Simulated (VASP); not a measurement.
## Sr3In2Pt4 (a cell with a defect): single point with PBE

The system is Sr3In2Pt4 (a cell with a defect).

```
CELL_PARAMETERS angstrom
5.18516 3.02485 0.00000
5.18516 -3.02485 0.00000
1.91061 0.00000 -8.16519
ATOMIC_POSITIONS crystal
Pt 0.28529 0.98982 0.98211
Pt 0.04133 0.69654 0.50308
Pt 0.70246 0.99907 0.02295
Pt 0.97183 0.30447 0.48837
In 0.06122 0.90618 0.75290
In 0.91587 0.10744 0.24558
Sr 0.78709 0.49941 0.84327
Sr 0.50495 0.88797 0.43459
Sr 0.20823 0.50585 0.14608
```

* Program: VASP 6.6.1
* Task: single point
* Functional: PBE
* Potentials or basis: VASP PAW PBE potentials, release 64 (Pt, In_d, Sr_sv)
* Cutoff: 520 eV
* k mesh: 3 × 3 × 2
* Occupations: fermi-dirac, width 0.1 eV
* Spin: no spin polarisation

| Property | Result |
| --- | --- |
| Pressure | -0.8 GPa |
| Largest force | 0.545 eV/Å |
| Band gap on the k mesh | none (metal or under the smearing width) |

Forces on the atoms (eV/Å):
```
Pt   0.039 -0.005 -0.067
Pt   0.038 -0.085 -0.029
Pt   0.010 -0.047 -0.060
Pt   0.121  0.063 -0.030
In   0.066 -0.029  0.020
In  -0.013 -0.101 -0.075
Sr   0.045 -0.042 -0.059
Sr  -0.380  0.227  0.318
Sr   0.074  0.019 -0.017
```

Stress tensor (GPa, compression positive):
```
-1.67  0.50  0.93
 0.50 -0.34  0.07
 0.93  0.07 -0.41
```

Levels at points of the mesh, in eV from the Fermi level:
| k point | band 46 | band 47 | band 48 | band 49 | band 50 | band 51 |
| --- | --- | --- | --- | --- | --- | --- |
| (0.00, 0.00, 0.00) | -0.76 | 0.07 | 0.12 | 0.32 | 0.46 | 0.73 |
| (0.00, 0.00, 0.50) | -1.17 | 0.02 | 0.12 | 0.39 | 0.65 | 0.88 |

It took 7 min on 1 thread of Intel(R) Xeon(R) Platinum 8488C (Sapphire Rapids), with other jobs on the host, peak memory 0.46 GiB.

Caveat: the k mesh is coarse (spacing up to 0.40 Å⁻¹), so the values aren't converged. Spin-orbit coupling is left out, which matters for the levels of Pt.
